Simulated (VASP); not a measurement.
# LaSi3Rh: cell size against the level of theory

How close do the usual functionals, with and without dispersion, come to the cell of LaSi3Rh? The levels: LDA, PBEsol, r2SCAN, r2SCAN + rVV10, vdW-DF-cx and PBEsol + D3(BJ). Left out of this account: 1 further run (vcrelax: it ended just at its time limit, and its output was not read). The start is a computed cell from the Materials Project.

Calculated with VASP 6.6.1; LDA; plane waves and PAW (La, Si, Rh_pv), in the first sound run; inputs show where later runs differ.

Experimental background.

For LaRhSi3, BaNiSn3-type tetragonal (arc-melted polycrystal annealed at 900 C, powdered, 300 K), “Specific heat and muSR study on the noncentrosymmetric superconductor LaRhSi3” (2011, arxiv:1108.0193) gives, by powder X-ray diffraction: lattice constant a (a from X-ray Rietveld refinement) 4.2694 ± 0.0003 Å [room-temperature value]; lattice constant c (c from X-ray Rietveld refinement) 9.8357 ± 0.001 Å [room-temperature value].

**1. The starting structure**

Before any relaxation, the start is as follows. Symmetry: I4mm, No. 107, tetragonal system. Conventional cell: a = 4.270 Å, b = 4.270 Å, c = 9.869 Å, α = 90.00°, β = 90.00°, γ = 90.00°. Nearest to La lie 12 Si at 3.14 to 3.36 Å and 5 Rh at 3.38 to 3.40 Å. Nearest to Si lie 1 Rh at 2.39 Å and 4 Si at 2.60 Å and 4 La at 3.14 Å. Nearest to Si lie 2 Rh at 2.38 Å and 6 Si at 2.60 to 3.02 Å and 4 La at 3.17 to 3.36 Å. Nearest to Rh lie 5 Si at 2.38 to 2.39 Å and 5 La at 3.38 to 3.40 Å. Farther neighbours are not listed.

**2. Relaxation with LDA**

Properties are meant for the cell that this level of theory prefers, so cell and atoms are relaxed first (ISIF = 3) until forces and stress are small; EDIFFG sets the threshold. LDA, the lowest rung, knows the local density alone.

The input, INCAR:

```
SYSTEM = LaSi3Rh
PREC = Accurate
ENCUT = 520
EDIFF = 1E-06
NELM = 100
ISMEAR = -1
SIGMA = 0.05
LREAL = .FALSE.
ALGO = Normal
GGA = CA
NBANDS = 25
LASPH = .TRUE.
LORBIT = 11
LWAVE = .FALSE.
LCHARG = .FALSE.
KPAR = 4
IBRION = 2
NSW = 60
ISIF = 3
EDIFFG = -0.01
```

The input, POSCAR:

```
LaSi3Rh
1.0
   -2.1348678900      2.1348678900      4.9346317700
    2.1348678900     -2.1348678900      4.9346317700
    2.1348678900      2.1348678900     -4.9346317700
La Si Rh
1 3 1
Direct
    0.9994988900      0.9994988900      0.0000000000
    0.4119316800      0.4119316800      0.0000000000
    0.2620189200      0.7620189200      0.5000000000
    0.7620189200      0.2620189200      0.5000000000
    0.6545305800      0.6545305800      0.0000000000
```

The input, KPOINTS:

```
Automatic mesh
0
Gamma
9 9 9
0 0 0
```

Potentials, in the order of the species: La, Si and Rh_pv (PBE family, release 64).

Launch:

```console
> mpirun -np 4 vasp_std
```

Log:

```text
[banner, memory and clock lines left out]
running    4 mpi-ranks, on    1 nodes
 distrk:  each k-point on    1 cores,    4 groups
 distr:  one band on    1 cores,    1 groups

 POSCAR found type information on POSCAR LaSiRh
 POSCAR found :  3 types and       5 ions
|                                                                             |
|               ----> ADVICE to this user running VASP <----                  |
|                                                                             |
|     You enforced a specific xc type in the INCAR file but a different       |
|     [... a line on the potential file left out ...]
|     I HOPE YOU KNOW WHAT YOU ARE DOING!                                     |
|                                                                             |

 LDA part: xc-table for (Slater(with rela. corr.)+CA(PZ))
 , standard interpolation
 POSCAR, INCAR and KPOINTS ok, starting setup
 FFT: planning ... GRIDC
 FFT: planning ... GRID_SOFT
 FFT: planning ... GRID
 WAVECAR not read
 entering main loop
       N       E                     dE             d eps       ncg     rms          rms(c)
DAV:   1     0.290230179630E+03    0.29023E+03   -0.17545E+04  4574   0.200E+03
DAV:   2     0.100657484214E+02   -0.28016E+03   -0.26919E+03  4176   0.356E+02
DAV:   3    -0.341566687465E+02   -0.44222E+02   -0.42069E+02  5778   0.135E+02
DAV:   4    -0.375236160307E+02   -0.33669E+01   -0.32116E+01  6447   0.401E+01
DAV:   5    -0.376703423270E+02   -0.14673E+00   -0.14623E+00  5596   0.672E+00    0.137E+01
DAV:   6    -0.374784672771E+02    0.19188E+00   -0.20531E+01  5468   0.290E+01    0.620E+00
DAV:   7    -0.366035558454E+02    0.87491E+00   -0.64571E+00  5556   0.204E+01    0.370E+00
DAV:   8    -0.366238067203E+02   -0.20251E-01   -0.10641E+00  5828   0.503E+00    0.157E+00
DAV:   9    -0.365810199033E+02    0.42787E-01   -0.34021E-01  5868   0.387E+00    0.362E-01
DAV:  10    -0.365808276290E+02    0.19227E-03   -0.15788E-02  5836   0.832E-01    0.189E-01
DAV:  11    -0.365805872805E+02    0.24035E-03   -0.20121E-03  6220   0.282E-01    0.779E-02
DAV:  12    -0.365805719283E+02    0.15352E-04   -0.27145E-04  5828   0.944E-02    0.160E-02
DAV:  13    -0.365805730225E+02   -0.10942E-05   -0.27678E-05  5820   0.355E-02    0.721E-03
DAV:  14    -0.365805731541E+02   -0.13158E-06   -0.12548E-06  4228   0.862E-03
   1 F= -.36580573E+02 E0= -.36572925E+02  d E =-.365806E+02
 curvature:   0.00 expect dE= 0.000E+00 dE for cont linesearch  0.000E+00
 trial: gam= 0.00000 g(F)=  0.301E-02 g(S)=  0.184E+00 ort = 0.000E+00 (trialstep = 0.100E+01)
 search vector abs. value=  0.187E+00
 bond charge predicted
       N       E                     dE             d eps       ncg     rms          rms(c)
DAV:   1    -0.397241323913E+02   -0.31436E+01   -0.53858E+01  4992   0.677E+01    0.186E+01
DAV:   2    -0.384529806248E+02    0.12712E+01   -0.50768E+01  4592   0.529E+01    0.930E+00
DAV:   3    -0.365795478439E+02    0.18734E+01   -0.95926E+00  5436   0.303E+01    0.359E+00
DAV:   4    -0.365874585843E+02   -0.79107E-02   -0.12457E+00  5740   0.643E+00    0.222E+00
DAV:   5    -0.365914438796E+02   -0.39853E-02   -0.37632E-01  5548   0.460E+00    0.215E+00
DAV:   6    -0.365603509167E+02    0.31093E-01   -0.14679E-01  6564   0.314E+00    0.344E-01
DAV:   7    -0.365617544209E+02   -0.14035E-02   -0.13204E-02  6002   0.581E-01    0.265E-01
DAV:   8    -0.365618030603E+02   -0.48639E-04   -0.12048E-03  5983   0.248E-01    0.998E-02
DAV:   9    -0.365617197931E+02    0.83267E-04   -0.86000E-04  6483   0.190E-01    0.261E-02
DAV:  10    -0.365617283280E+02   -0.85349E-05   -0.90599E-05  6060   0.646E-02    0.173E-02
DAV:  11    -0.365617273133E+02    0.10147E-05   -0.75012E-06  5594   0.175E-02    0.103E-02
DAV:  12    -0.365617263503E+02    0.96304E-06   -0.18880E-06  3889   0.107E-02
   2 F= -.36561726E+02 E0= -.36554393E+02  d E =0.188468E-01
[...]
3 F= -.36624907E+02 E0= -.36617406E+02  d E =-.443343E-01
[...]
4 F= -.36624911E+02 E0= -.36617413E+02  d E =-.443378E-01
[...]
5 F= -.36625240E+02 E0= -.36617753E+02  d E =-.328657E-03
[...]
6 F= -.36625240E+02 E0= -.36617755E+02  d E =-.329485E-03
 curvature:  -0.48 expect dE=-0.316E-04 dE for cont linesearch -0.220E-07
 trial: gam= 0.07819 g(F)=  0.325E-04 g(S)=  0.335E-04 ort =-0.571E-05 (trialstep = 0.905E+00)
 search vector abs. value=  0.695E-04
 bond charge predicted
       N       E                     dE             d eps       ncg     rms          rms(c)
DAV:   1    -0.366253448029E+02   -0.10429E-03   -0.81889E-03  4614   0.111E+00    0.897E-02
DAV:   2    -0.366253420517E+02    0.27513E-05   -0.23696E-03  5621   0.467E-01    0.547E-02
DAV:   3    -0.366252851768E+02    0.56875E-04   -0.38103E-04  5906   0.175E-01    0.177E-02
DAV:   4    -0.366252777907E+02    0.73861E-05   -0.50691E-05  6236   0.486E-02    0.608E-03
DAV:   5    -0.366252774339E+02    0.35673E-06   -0.68797E-06  5479   0.196E-02
   7 F= -.36625277E+02 E0= -.36617799E+02  d E =-.369450E-04
 trial-energy change:   -0.000037  1 .order   -0.000034   -0.000059   -0.000009
 step:   1.0659(harm=  1.0659)  dis= 0.00119  next Energy=   -36.625275 (dE=-0.350E-04)
 reached required accuracy - stopping structural energy minimisation
```

It took 5.1 min on 4 MPI ranks of Intel Xeon Platinum 8259CL at 2.50GHz (Skylake/Cascade Lake), shared host; peak memory 1.7 GiB.

The logs omit lines about the potential files and the build; timing stands in the text.

From OUTCAR (step 2):

```text
ion  position               nearest neighbor table
   1  0.999  0.999  0.000-   2 3.14   2 3.14   2 3.14   2 3.14   3 3.17   4 3.17   4 3.17   3 3.17
                             4 3.36   3 3.36   4 3.36   3 3.36   5 3.38   5 3.38   5 3.38   5 3.38
   2  0.412  0.412  0.000-   5 2.39   4 2.60   3 2.60   3 2.60   4 2.60   1 3.14   1 3.14   1 3.14
                             1 3.14
   3  0.262  0.762  0.500-   5 2.38   5 2.38   2 2.60   2 2.60   4 3.02   4 3.02   4 3.02   4 3.02
                             1 3.17   1 3.17   1 3.36   1 3.36
   4  0.762  0.262  0.500-   5 2.38   5 2.38   2 2.60   2 2.60   3 3.02   3 3.02   3 3.02   3 3.02
                             1 3.17   1 3.17   1 3.36   1 3.36
   5  0.655  0.655  0.000-   3 2.38   4 2.38   3 2.38   4 2.38   2 2.39   1 3.38   1 3.38   1 3.38
                             1 3.38   1 3.40

  LATTYP: Found a body centered tetragonal cell.
 ALAT       =     4.2697357800
 C/A-ratio  =     2.3114459649

 Subroutine GETGRP returns: Found  8 space group operations
 (whereof  8 operations were pure point group operations)

The static configuration has the point symmetry C_4v.

 Found     75 irreducible k-points:

   k-points           NKPTS =     75   k-points in BZ     NKDIM =     75   number of bands    NBANDS=     25

   dimension x,y,z NGX =    48 NGY =   48 NGZ =   48
   dimension x,y,z NGXF=    96 NGYF=   96 NGZF=   96

   ENCUT  =  520.0 eV  38.22 Ry    6.18 a.u.  10.76 10.76 10.76*2*pi/ulx,y,z

   NELECT =      38.0000    total number of electrons

 k-points in reciprocal lattice and weights: Automatic mesh
   0.00000000  0.00000000  0.00000000       0.001
   0.11111111  0.00000000 -0.00000000       0.011
   0.22222222  0.00000000  0.00000000       0.011
   0.33333333  0.00000000  0.00000000       0.011
   0.44444444  0.00000000  0.00000000       0.011
   0.11111111  0.11111111 -0.00000000       0.011
   0.22222222  0.11111111  0.00000000       0.022
   0.33333333  0.11111111  0.00000000       0.022
   0.44444444  0.11111111  0.00000000       0.022
[...]
-0.44444444  0.44444444  0.44444444       0.005
  -0.44444444 -0.44444444  0.44444444       0.003

 average (electrostatic) potential at core
       1 -93.3247       2 -78.7235       3 -78.9673       4 -78.9673       5 -72.3176

 E-fermi :  10.0068

 k-point     1 :       0.0000    0.0000    0.0000
  band No.  band energies     occupation
    ...
     14       6.6514      2.00000
     15       6.8843      2.00000
     16       7.3347      2.00000
     17       8.2090      2.00000
     18       8.2090      2.00000
     19      10.2649      0.01140
     20      10.2649      0.01140
     21      11.2906      0.00000
     22      11.4675      0.00000
     23      12.2134      0.00000
    ...

 k-point     2 :       0.1111    0.0000   -0.0000
  band No.  band energies     occupation
    ...
     16       7.3405      2.00000
     17       8.2629      2.00000
     18       8.3879      2.00000
     19       9.7159      1.99408
     20       9.9277      1.65917
     21      11.3316      0.00000
     22      11.6855      0.00000
     23      12.3069      0.00000
     24      12.3339      0.00000
     25      12.3720      0.00000

 k-point     3 :       0.2222    0.0000    0.0000
  band No.  band energies     occupation
    ...
     16       7.6286      2.00000
     17       8.2772      2.00000
     18       8.4839      2.00000
     19       9.1496      2.00000
     20       9.5284      1.99986
     21      11.3260      0.00000
     22      11.9893      0.00000
     23      12.2525      0.00000
     24      12.3552      0.00000
     25      12.4716      0.00000

  Total       -0.0355884     -0.0355884     -0.0132818      0.0000000      0.0000000      0.0000000
  in kB       -0.6559484     -0.6559484     -0.2448033      0.0000000      0.0000000      0.0000000
  external PRESSURE =      -0.5189001 kB  Pullay stress =       0.0000000 kB

  energy-cutoff  :      520.00
  volume of cell :       86.93
      direct lattice vectors                 reciprocal lattice vectors
    -2.111814651  2.111814651  4.872797584     0.000000000  0.236763203  0.102610460
     2.111814651 -2.111814651  4.872797584     0.236763203  0.000000000  0.102610460
     2.111814651  2.111814651 -4.872797584     0.236763203  0.236763203  0.000000000

 POSITION                                       TOTAL-FORCE (eV/Angst)
 -----------------------------------------------------------------------------------
      2.11181      2.11181      4.86969        -0.000000     -0.000000      0.009018
      0.00000      0.00000      4.01991        -0.000000     -0.000000     -0.008106
      2.11181      0.00000      2.55203         0.000000      0.000000     -0.000312
      0.00000      2.11181      2.55203         0.000000      0.000000     -0.000312
      0.00000      0.00000      6.37461         0.000000      0.000000     -0.000288
 -----------------------------------------------------------------------------------
    total drift:                                0.000000      0.000000     -0.001103

  FREE ENERGIE OF THE ION-ELECTRON SYSTEM (eV)
  ---------------------------------------------------
  free  energy   TOTEN  =       -36.6252774339 eV

  energy  without entropy=      -36.6103210464  energy(sigma->0) =      -36.61779924

 reached required accuracy - stopping structural energy minimisation

 total charge
# of ion       s       p       d       f       tot
--------------------------------------------------
    1        2.040   5.617   0.803   0.180   8.641
    2        0.780   0.875   0.000   0.000   1.655
    3        0.780   0.838   0.000   0.000   1.618
    4        0.780   0.838   0.000   0.000   1.618
    5        0.424   6.391   7.335   0.000  14.151
--------------------------------------------------
tot          4.806  14.559   8.138   0.180  27.683

[... 3 further parts left out ...]
```

CONTCAR:

```
LaSi3Rh
   1.00000000000000
    -2.1118146507158508    2.1118146507158508    4.8727975844095965
     2.1118146507158508   -2.1118146507158508    4.8727975844095965
     2.1118146507158508    2.1118146507158508   -4.8727975844095965
  La              Si              Rh
     1     3     1
Direct
     0.9996809822983943    0.9996809822983943    1.0000000000000000
     0.4124852273258376    0.4124852273258376    0.0000000000000000
     0.2618654598927895    0.7618654598927894    0.5000000000000000
     0.7618654598927894    0.2618654598927895    0.5000000000000000
     0.6541018605901943    0.6541018605901943    0.0000000000000000
```

The PAW data sets were made with PBE, though LDA sets exist; this is a small mismatch. The run keeps the 8 symmetry operations of its start, so it cannot find a distortion of lower symmetry.

The steps of the relaxation:

```
step  energy less that of the first step (eV)  largest force (eV/Å)  pressure (GPa)  volume (Å³)
   1                                   0.0000                0.1886           -4.48        89.96
   2                                   0.0188                0.3011            6.05        83.56
   3                                  -0.0443                0.1021           -0.07        86.97
   4                                  -0.0443                0.1052            0.03        86.91
   5                                  -0.0447                0.0217            0.05        86.89
   6                                  -0.0447                0.0208            0.03        86.89
   7                                  -0.0447                0.0090           -0.05        86.93
```

```
conventional cell, symmetrised  before  after  change
                         a (Å)   4.270  4.224  -1.1 %
                         b (Å)   4.270  4.224  -1.1 %
                         c (Å)   9.869  9.746  -1.3 %
              volume (Å³/atom)   17.99  17.39  -3.4 %
```

The relaxed structure:

```xyz
5
Lattice="-2.1118 2.1118 4.8728 2.1118 -2.1118 4.8728 2.1118 2.1118 -4.8728" Properties=species:S:1:pos:R:3 pbc="T T T"
La    0.0000    0.0000    9.7425
Si    0.0000    0.0000    4.0199
Si    2.1118    0.0000    2.5520
Si    0.0000    2.1118    2.5520
Rh    0.0000    0.0000    6.3746
```

Numbers from this step:

- electrons: 38
- bands: 25
- irreducible k-points: 75
- symmetry operations: 8
- free energy (TOTEN): -36.63 eV
- energy at zero smearing: -36.62 eV
- Fermi energy: 10.01 eV
- pressure: -0.05189 GPa
- metallic: yes
- SCF cycles over all ionic steps: 56

It ends with a largest force of 0.009 eV/Å and a pressure of -0.05 GPa. The conventional cell has a = 4.224 and c = 9.746 Å.

[end of part 1 of 3]

[Lines on the potential files, build, host, timing and source positions are cut from VASP's logs without a mark.]

[Logs are printed without paths, hosts, clocks, repeated set-up lines and the standing remarks that a program may print on its own settings, such as how far it seeks lower states.]

[Hosts, paths, dates, database ids (printed as entryN), source tags and the programs' standing remarks are cut or masked in the printed files.]

[A measured line is paired with the nearest computed mode of its activity, which favours agreement.]

[In band tables of VASP the shares of atoms and orbitals are scaled to a sum of 1 inside the atoms' spheres.]
